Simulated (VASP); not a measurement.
# Mg in VASP: further runs

The runs below take Mg through single point, relaxation of the atoms, with PBE, PBEsol.

Everything below comes from runs of VASP 6.6.1. Logs are shortened: lines on timing, memory, paths and dates and some standing lists are left out, and cuts for length are marked.

**1. The cell of the first run**

The cell holds a slab with vacuum, 6 atoms: a = 3.209 Å, b = 3.209 Å, c = 26.026 Å, α = 90.00°, β = 90.00°, γ = 120.00°.

**2. Single point, PBE**

Contents of INCAR:

```
SYSTEM = Mg
  PREC = Accurate
  ENCUT = 520
  EDIFF = 1E-6
  ISMEAR = -1
  SIGMA = 0.05
  LREAL = .FALSE.
  LASPH = .TRUE.
  NELM = 60
  ALGO = Normal
  ISIF = 2
  LWAVE = .FALSE.
  LCHARG = .TRUE.
  GGA = PE
  LELF = .TRUE.
  LVHAR = .TRUE.
  NBANDS = 15
```

Contents of KPOINTS:

```
Automatic mesh
0
G
  12 12 1
  0 0 0
```

Contents of POSCAR:

```
Mg
1.0
    3.2093000000      0.0000000000      0.0000000000
   -1.6046500000      2.7793353284      0.0000000000
    0.0000000000      0.0000000000     26.0257500000
Mg
6
Direct
    0.3333333333      0.6666666667      0.7495482860
    0.6666666667      0.3333333333      0.6489251205
    0.3333333333      0.6666666667      0.5500494700
    0.6666666667      0.3333333333      0.4499505300
    0.3333333333      0.6666666667      0.3510748795
    0.6666666667      0.3333333333      0.2504517140
```

Potentials or basis: VASP PAW PBE potentials, release 64 (Mg).

Run with:

```bash
$ cat potpaw_PBE.64/Mg/POTCAR > POTCAR
$ mpirun -np 1 vasp_std > vasp.out
```

OUTCAR:

```text
SYSTEM = Mg
   PREC = Accurate
   ENCUT = 520
   EDIFF = 1E-6
   ISMEAR = -1
   LREAL = .FALSE.
   LASPH = .TRUE.
   NELM = 60
   ISIF = 2
   GGA = PE

 ion  position               nearest neighbor table
   1  0.333  0.667  0.750-   2 3.21   2 3.21   2 3.21
   2  0.667  0.333  0.649-   3 3.17   3 3.17   3 3.17   1 3.21   1 3.21   1 3.21
   3  0.333  0.667  0.550-   2 3.17   2 3.17   2 3.17   4 3.20   4 3.20   4 3.20
   4  0.667  0.333  0.450-   5 3.17   5 3.17   5 3.17   3 3.20   3 3.20   3 3.20
   5  0.333  0.667  0.351-   4 3.17   4 3.17   4 3.17   6 3.21   6 3.21   6 3.21
   6  0.667  0.333  0.250-   5 3.21   5 3.21   5 3.21

  LATTYP: Found a hexagonal cell.
 ALAT       =     3.2093000000
 C/A-ratio  =     8.1094787025

  Lattice vectors:

 A1 = (   3.2093000000,   0.0000000000,   0.0000000000)
 A2 = (  -1.6046500000,   2.7793353284,   0.0000000000)
 A3 = (   0.0000000000,   0.0000000000,  26.0257500000)

Analysis of symmetry for initial positions (statically):
=====================================================================
 Subroutine PRICEL returns:
 Original cell was already a primitive cell.

 Routine SETGRP: Setting up the symmetry group for a
 hexagonal supercell.

 Subroutine GETGRP returns: Found 12 space group operations
 (whereof 12 operations were pure point group operations)
 out of a pool of 24 trial point group operations.

The static configuration has the point symmetry D_3d.

Analysis of symmetry for dynamics (positions and initial velocities):
=====================================================================
 Subroutine PRICEL returns:
 Original cell was already a primitive cell.

 Routine SETGRP: Setting up the symmetry group for a
 hexagonal supercell.

 Subroutine GETGRP returns: Found 12 space group operations
 (whereof 12 operations were pure point group operations)
 out of a pool of 24 trial point group operations.

The dynamic configuration has the point symmetry D_3d.

 Subroutine INISYM returns: Found 12 space group operations
 (whereof 12 operations are pure point group operations),
 and found     1 'primitive' translations

----------------------------------------------------------------------------------------

                                     Primitive cell

  volume of cell :     232.1424

  direct lattice vectors                    reciprocal lattice vectors
     3.209300000  0.000000000  0.000000000     0.311594429  0.179899127  0.000000000
    -1.604650000  2.779335328  0.000000000     0.000000000  0.359798255  0.000000000
     0.000000000  0.000000000 26.025750000     0.000000000  0.000000000  0.038423484

  length of vectors
     3.209300000  3.209300000 26.025750000     0.359798255  0.359798255  0.038423484

  position of ions in fractional coordinates (direct lattice)
     0.333333333  0.666666667  0.749548286
     0.666666667  0.333333333  0.648925121
     0.333333333  0.666666667  0.550049470
     0.666666667  0.333333333  0.449950530
     0.333333333  0.666666667  0.351074879
     0.666666667  0.333333333  0.250451714

  ion indices of the primitive-cell ions
   primitive index   ion index
                 1           1
                 2           2
                 3           3
                 4           4
                 5           5
                 6           6

----------------------------------------------------------------------------------------

 KPOINTS: Automatic mesh

Automatic generation of k-mesh.
 Grid dimensions read from file:
 generate k-points for:   12   12    1

 Generating k-lattice:

  Cartesian coordinates                     Fractional coordinates (reciprocal lattice)
     0.025966202  0.014991594  0.000000000     0.083333333 -0.000000000  0.000000000
     0.000000000  0.029983188  0.000000000     0.000000000  0.083333333  0.000000000
     0.000000000  0.000000000  0.038423484     0.000000000  0.000000000  1.000000000

  Length of vectors
     0.029983188  0.029983188  0.038423484

  Shift w.r.t. Gamma in fractional coordinates (k-lattice)
     0.000000000  0.000000000  0.000000000

 Subroutine IBZKPT returns following result:
 ===========================================

 Found     19 irreducible k-points:

 Following reciprocal coordinates:
            Coordinates               Weight
  0.000000  0.000000  0.000000      1.000000
  0.083333 -0.000000  0.000000      6.000000
  0.166667 -0.000000  0.000000      6.000000
  0.250000 -0.000000  0.000000      6.000000
  0.333333 -0.000000  0.000000      6.000000
  0.416667  0.000000  0.000000      6.000000
[... 11 lines left out ...]
  0.333333  0.250000  0.000000     12.000000
  0.333333  0.333333  0.000000      2.000000
   k-points           NKPTS =     19   k-points in BZ     NKDIM =     19   number of bands    NBANDS=     15
   number of dos      NEDOS =    301   number of ions     NIONS =      6
   total plane-waves  NPLWV = 112896
   dimension x,y,z NGX =    24 NGY =   24 NGZ =  196
   dimension x,y,z NGXF=    48 NGYF=   48 NGZF=  392
   ions per type =               6
   NGX,Y,Z   is equivalent  to a cutoff of  12.43, 12.43, 12.52 a.u.
   NGXF,Y,Z  is equivalent  to a cutoff of  24.86, 24.86, 25.04 a.u.
 SYSTEM =  Mg
   PREC   = accura    normal or accurate (medium, high low for compatibility)
   ISTART =      0    job   : 0-new  1-cont  2-samecut
   ICHARG =      2    charge: 1-file 2-atom 10-const
   ISPIN  =      1    spin polarized calculation?
   LNONCOLLINEAR =      F non collinear calculations
   LSORBIT =      F    spin-orbit coupling
   LASPH  =      T    aspherical Exc in radial PAW
   ENCUT  =  520.0 eV  38.22 Ry    6.18 a.u.   5.97  5.97 48.39*2*pi/ulx,y,z
   NELM   =     60;   NELMIN=  2; NELMDL= -5     # of ELM steps
   EDIFF  = 0.1E-05   stopping-criterion for ELM
   LREAL  =      F    real-space projection
   EDIFFG = 0.1E-04   stopping-criterion for IOM
   NSW    =      0    number of steps for IOM
   IBRION =     -1    ionic relax: 0-MD 1-quasi-New 2-CG
   NFREE  =      0    steps in history (QN), initial steepest desc. (CG)
   ISIF   =      2    stress and relaxation
   ISYM   =      2    0-nonsym 1-usesym 2-fastsym
   POTIM  = 0.5000    time-step for ionic-motion
   TEBEG  =    0.0;   TEEND  =   0.0 temperature during run
   PSTRESS=    0.0 pullay stress
   NELECT =      12.0000    total number of electrons
   NUPDOWN=      -1.0000    fix difference up-down
   EMIN   =  10.00;   EMAX   =-10.00  energy-range for DOS
   EFERMI =   0.00;   METHOD = LEGACY
   ISMEAR =    -1;   SIGMA  =   0.05  broadening in eV -4-tet -1-fermi 0-gaus
   EFERMI_NEDOS =   21; number of points for ismear=-14 and -15
   IALGO  =     38    algorithm
   IMIX   =      4    mixing-type and parameters
     AMIX     =   0.40;   BMIX     =  1.00
     AMIX_MAG =   1.60;   BMIX_MAG =  1.00
  volume/ion in A,a.u.               =      38.69       261.10
  Fermi-wavevector in a.u.,A,eV,Ry     =   0.609842  1.152434  5.060100  0.371907
  Thomas-Fermi vector in A             =   1.665185
   LORBIT       =      0    0 simple, 1 ext, 2 COOP (PROOUT), +10 PAW based schemes
   GGA     = PE    functional components
   LHFCALC =     F    Hartree Fock is set to
   AEXX    =    0.0000 exact exchange contribution
   IVDW    =     0    specifies the selected vdW correction
   LEPSILON=     F    determine dielectric tensor
   LRPA    =     F    only Hartree local field effects (RPA)
 non-spin polarized calculation
  energy-cutoff  :      520.00
  volume of cell :      232.14
 maximum number of plane-waves:      6324
 NGX is ok and might be reduce to    24
   NGX = 11   NGY = 11   NGZ = 97

 number of electron      12.0000000 magnetization

 Free energy of the ion-electron system (eV)
  ---------------------------------------------------
  ext. energy  EPLUGINS =         0.00000000
  ---------------------------------------------------
  free energy    TOTEN  =        -8.40687803 eV

  energy without entropy =       -8.37475416  energy(sigma->0) =       -8.39081610

 E-fermi :   0.0981     XC(G=0):  -5.7181

 val. band max:        0.0927860884   @ k =   0.3333   0.2500   0.0000
 cond. band min:       0.1359336822   @ k =   0.5000  -0.0000   0.0000
 fundamental gap:      0.0431475938
 Fermi energy:         0.0980512128

 k-point     1 :       0.0000    0.0000    0.0000
  band No.  band energies     occupation
      1      -6.6302      2.00000
      2      -6.2315      2.00000
      3      -5.5801      2.00000
      4      -4.7231      2.00000
      5      -3.6017      2.00000
      6      -2.2536      2.00000
      7      -1.0527      2.00000
      8       0.6483      0.00003
      9       2.0901      0.00000
     10       3.2887      0.00000
     11       3.6098      0.00000
     12       5.1914      0.00000
     13       5.3237      0.00000
     14       7.6772      0.00000
     15       7.7569      0.00000

 k-point     2 :       0.0833   -0.0000    0.0000
  band No.  band energies     occupation
      1      -6.4948      2.00000
      2      -6.0965      2.00000
      3      -5.4458      2.00000
      4      -4.5896      2.00000
      5      -3.4693      2.00000
      6      -2.1217      2.00000
      7      -0.9269      2.00000
      8       0.7752      0.00000
      9       2.2168      0.00000
     10       3.4165      0.00000
     11       3.7407      0.00000
     12       5.3131      0.00000
     13       5.4473      0.00000
     14       7.7762      0.00000
     15       7.8523      0.00000

 k-point     3 :       0.1667   -0.0000    0.0000
  band No.  band energies     occupation
      1      -6.0896      2.00000
      2      -5.6926      2.00000
      3      -5.0440      2.00000
      4      -4.1905      2.00000
      5      -3.0735      2.00000
      6      -1.7281      2.00000
      7      -0.5493      2.00000
      8       1.1520      0.00000
      9       2.5907      0.00000
     10       3.7934      0.00000
     11       4.1292      0.00000
     12       5.6510      0.00000
     13       5.7931      0.00000
     14       6.3265      0.00000
     15       6.6834      0.00000

 k-point     4 :       0.2500   -0.0000    0.0000
  band No.  band energies     occupation
      1      -5.4181      2.00000
      2      -5.0233      2.00000
      3      -4.3782      2.00000
      4      -3.5295      2.00000
      5      -2.4187      2.00000
      6      -1.0804      2.00000
      7       0.0798      1.18030
      8       1.7499      0.00000
      9       3.1388      0.00000
     10       4.0158      0.00000
     11       4.3097      0.00000
     12       4.3601      0.00000
     13       4.8134      0.00000
     14       5.0096      0.00000
     15       5.6108      0.00000
[... 217 lines left out ...]
 k-point    17 :       0.2500    0.2500    0.0000
  band No.  band energies     occupation
      1      -3.0401      2.00000
      2      -2.6543      2.00000
      3      -2.0250      2.00000
      4      -1.2037      2.00000
      5      -0.1531      1.98692
      6       0.8811      0.00000
      7       1.5298      0.00000
      8       1.8766      0.00000
      9       2.0078      0.00000
     10       2.0384      0.00000
     11       2.3687      0.00000
     12       2.4536      0.00000
     13       2.5800      0.00000
     14       3.5172      0.00000
     15       3.7175      0.00000

 k-point    18 :       0.3333    0.2500    0.0000
  band No.  band energies     occupation
      1      -1.7485      2.00000
      2      -1.3718      2.00000
      3      -0.7669      2.00000
      4      -0.2533      1.99823
      5      -0.0159      1.81416
      6       0.0928      1.05260
      7       0.8920      0.00000
      8       1.1276      0.00000
      9       1.1911      0.00000
     10       1.5624      0.00000
     11       1.8226      0.00000
     12       2.5806      0.00000
     13       2.7516      0.00000
     14       2.9104      0.00000
     15       3.3184      0.00000

 k-point    19 :       0.3333    0.3333    0.0000
  band No.  band energies     occupation
      1      -0.3662      1.99981
      2      -0.3585      1.99978
      3      -0.3585      1.99978
      4      -0.0250      1.84283
      5      -0.0250      1.84283
      6      -0.0036      1.76865
      7       0.5089      0.00054
      8       0.5089      0.00054
      9       0.5909      0.00010
     10       1.3720      0.00000
     11       1.9820      0.00000
     12       1.9820      0.00000
     13       2.4094      0.00000
     14       2.9173      0.00000
     15       2.9173      0.00000

------------------------ aborting loop because EDIFF is reached ----------------------------------------

  FORCE on cell =-STRESS in cart. coord.  units (eV):
  Direction    XX          YY          ZZ          XY          YZ          ZX
  --------------------------------------------------------------------------------------
  -------------------------------------------------------------------------------------
  Total       -1.2773133     -1.2773133     -0.2224870     -0.0000000      0.0000000     -0.0000000
  in kB       -8.8156326     -8.8156326     -1.5355387     -0.0000000      0.0000000     -0.0000000
  external PRESSURE =      -6.3889347 kB  Pullay stress =       0.0000000 kB

 VOLUME and BASIS-vectors are now :
 -----------------------------------------------------------------------------
  energy-cutoff  :      520.00
  volume of cell :      232.14
      direct lattice vectors                 reciprocal lattice vectors
     3.209300000  0.000000000  0.000000000     0.311594429  0.179899127  0.000000000
    -1.604650000  2.779335328  0.000000000     0.000000000  0.359798255  0.000000000
     0.000000000  0.000000000 26.025750000     0.000000000  0.000000000  0.038423484

 POSITION                                       TOTAL-FORCE (eV/Angst)
 -----------------------------------------------------------------------------------
     -0.00000      1.85289     19.50756        -0.000000      0.000000     -0.001362
      1.60465      0.92645     16.88876        -0.000000      0.000000     -0.011340
     -0.00000      1.85289     14.31545        -0.000000      0.000000     -0.043096
      1.60465      0.92645     11.71030         0.000000     -0.000000      0.043096
     -0.00000      1.85289      9.13699         0.000000     -0.000000      0.011340
      1.60465      0.92645      6.51819         0.000000     -0.000000      0.001362
 -----------------------------------------------------------------------------------
    total drift:                                0.000000     -0.000000     -0.000000

  FREE ENERGIE OF THE ION-ELECTRON SYSTEM (eV)
  ---------------------------------------------------
  free  energy   TOTEN  =        -8.4068780319 eV

  energy  without entropy=       -8.3747541626  energy(sigma->0) =       -8.39081610
```

It took 58 s on 1 thread of Intel Xeon Platinum 8488C (Sapphire Rapids), shared host; peak memory 0.33 GiB.

What came out:

```
Free energy            : -8.4069 eV
Largest force          : 0.043 eV/Å
Band gap on the k mesh : zero (bands 6 and 7 overlap by 1.93 eV)
```

Forces in eV/Å, atoms in the order of the input:
```
Mg   0.000  0.000 -0.001
Mg   0.000  0.000 -0.011
Mg   0.000  0.000 -0.043
Mg   0.000  0.000  0.043
Mg   0.000  0.000  0.011
Mg   0.000  0.000  0.001
```

Levels at points of the mesh, in eV from the Fermi level:
```csv
k point,band 4,band 5,band 6,band 7,band 8,band 9
"(0.00, 0.00, 0.00)",-4.82,-3.70,-2.35,-1.15,0.55,1.99
"(0.50, 0.00, 0.00)",-1.60,-1.04,-1.00,-0.04,0.04,0.97
```

Caveat: there is no dipole correction, which matters where the two faces differ.

**3. Single point, PBEsol**

Contents of INCAR:

```
SYSTEM = Mg
PREC = Accurate
ENCUT = 520
EDIFF = 1E-7
ISMEAR = -1
SIGMA = 0.05
LREAL = .FALSE.
LASPH = .TRUE.
NELM = 60
ALGO = Normal
ISIF = 2
LWAVE = .FALSE.
LCHARG = .FALSE.
GGA = PS
NBANDS = 15
```

KPOINTS is that of step 2.

POSCAR is that of step 2.

Potentials or basis: VASP PAW PBE potentials, release 64 (Mg).

Run with:

```bash
$ cat potpaw_PBE.64/Mg/POTCAR > POTCAR
$ mpirun -np 1 vasp_std > vasp.out
```

It took 64 s on 1 thread of Intel Xeon Platinum 8488C (Sapphire Rapids), shared host; peak memory 0.3 GiB.

Results (log left out):

```yaml
Free_energy: -9.6223 eV
Largest_force: 0.042 eV/Å
Band_gap_on_the_k_mesh: zero (bands 6 and 7 overlap by 1.94 eV)
```

Forces in eV/Å, atoms in the order of the input:
```
Mg   0.000  0.000 -0.037
Mg   0.000  0.000 -0.010
Mg   0.000  0.000 -0.042
Mg   0.000  0.000  0.042
Mg   0.000  0.000  0.010
Mg   0.000  0.000  0.037
```

Levels at points of the mesh, in eV from the Fermi level:
```csv
k point,band 4,band 5,band 6,band 7,band 8,band 9
"(0.00, 0.00, 0.00)",-4.82,-3.70,-2.35,-1.15,0.54,2.00
"(0.50, 0.00, 0.00)",-1.59,-1.05,-1.00,-0.05,0.04,0.96
```

Caveat: there is no dipole correction, which matters where the two faces differ; the PAW data sets were made with another functional, which shifts forces and pressure a little.

**4. Relaxation of the atoms, PBE**

Contents of INCAR:

```
PREC     = Accurate       # precision mode
ENCUT    = 520            # plane-wave cutoff, eV
EDIFF    = 1E-7           # SCF threshold, eV
ISMEAR   = -1             # smearing method
SIGMA    = 0.05           # smearing width, eV
LREAL    = F              # projectors in reciprocal space
LASPH    = T              # aspherical terms in the spheres
NELM     = 100            # most SCF steps
ALGO     = Normal         # electronic algorithm
ISIF     = 2              # what is computed and relaxed
LWAVE    = F              # write WAVECAR
LCHARG   = F              # write CHGCAR
GGA      = PE             # functional
IBRION   = 2              # ionic algorithm
NSW      = 65             # ionic steps
EDIFFG   = -0.03          # ionic threshold
```

Contents of KPOINTS:

```
Automatic mesh
0
Gamma
  12 12 1
```

Contents of POSCAR:

```
Mg
1.0
    3.2093000000      0.0000000000      0.0000000000
   -1.6046500000      2.7793353284      0.0000000000
    0.0000000000      0.0000000000     26.0257500000
Mg
6
Selective dynamics
Direct
    0.3333333330      0.6666666670      0.7502473510  T T T
    0.6666666670      0.3333333330      0.6501484110  T T T
    0.3333333330      0.6666666670      0.5500494700  F F F
    0.6666666670      0.3333333330      0.4499505300  F F F
    0.3333333330      0.6666666670      0.3498515890  T T T
    0.6666666670      0.3333333330      0.2497526490  T T T
```

Run with:

```bash
$ cat potpaw_PBE.64/Mg/POTCAR > POTCAR
$ mpirun -np 1 vasp_std > vasp.out
```

It took 2.5 min on 1 thread of Intel Xeon Platinum 8488C (Sapphire Rapids), shared host; peak memory 0.33 GiB.

Results (log left out):

- Free energy: -8.4063 eV
- Energy gained by relaxing: 0.3 meV/atom
- Ionic steps: 5
- Band gap on the k mesh: zero (bands 6 and 7 overlap by 1.94 eV)

The path:
```tsv
step	energy change (eV)	largest force on free atoms (eV/Å)	pressure (GPa)
1	0.0000	0.0698	-0.69
2	-0.0005	0.0606	-0.69
3	-0.0014	0.0328	-0.69
4	-0.0015	0.0306	-0.70
5	-0.0018	0.0174	-0.70
```

Final structure:
```
Mg
1.0
     3.20930    0.00000    0.00000
    -1.60465    2.77934    0.00000
     0.00000    0.00000   26.02575
Mg
6
Direct
  0.33333 0.66667 0.75046
  0.66667 0.33333 0.64923
  0.33333 0.66667 0.55005
  0.66667 0.33333 0.44995
  0.33333 0.66667 0.35077
  0.66667 0.33333 0.24954
```

Levels at points of the mesh, in eV from the Fermi level:
| k point | band 4 | band 5 | band 6 | band 7 | band 8 | band 9 |
| --- | --- | --- | --- | --- | --- | --- |
| (0.00, 0.00, 0.00) | -4.82 | -3.71 | -2.37 | -1.17 | 0.52 | 1.96 |
| (0.50, 0.00, 0.00) | -1.58 | -1.04 | -0.99 | -0.05 | 0.04 | 0.95 |

Caveat: there is no dipole correction, which matters where the two faces differ.

**5. Summary**

```csv
task,level,cell,atoms held fixed (from 0),gap on the mesh (eV),largest force (eV/Å)
single point,PBE,"as given, atomic positions A",-,none,0.04
single point,PBEsol,"as given, atomic positions A",-,none,0.04
relaxation of the atoms,PBE,"atoms relaxed, atomic positions B","[2, 3]",none,-
```

Alike in all rows: potentials or basis VASP PAW PBE potentials, release 64 (Mg); no spin polarisation; k mesh 12 × 12 × 1; cutoff (eV) 520; smearing fermi-dirac 0.05 eV.

Caveats: there is no dipole correction, which matters where the two faces differ; the PAW data sets were made with another functional, which shifts forces and pressure a little (at least some runs).

Total energies depend on the potentials used, so only differences within one code and one set of settings carry meaning.

The gap in the log of VASP goes by the Fermi energy; the results here count the filled bands.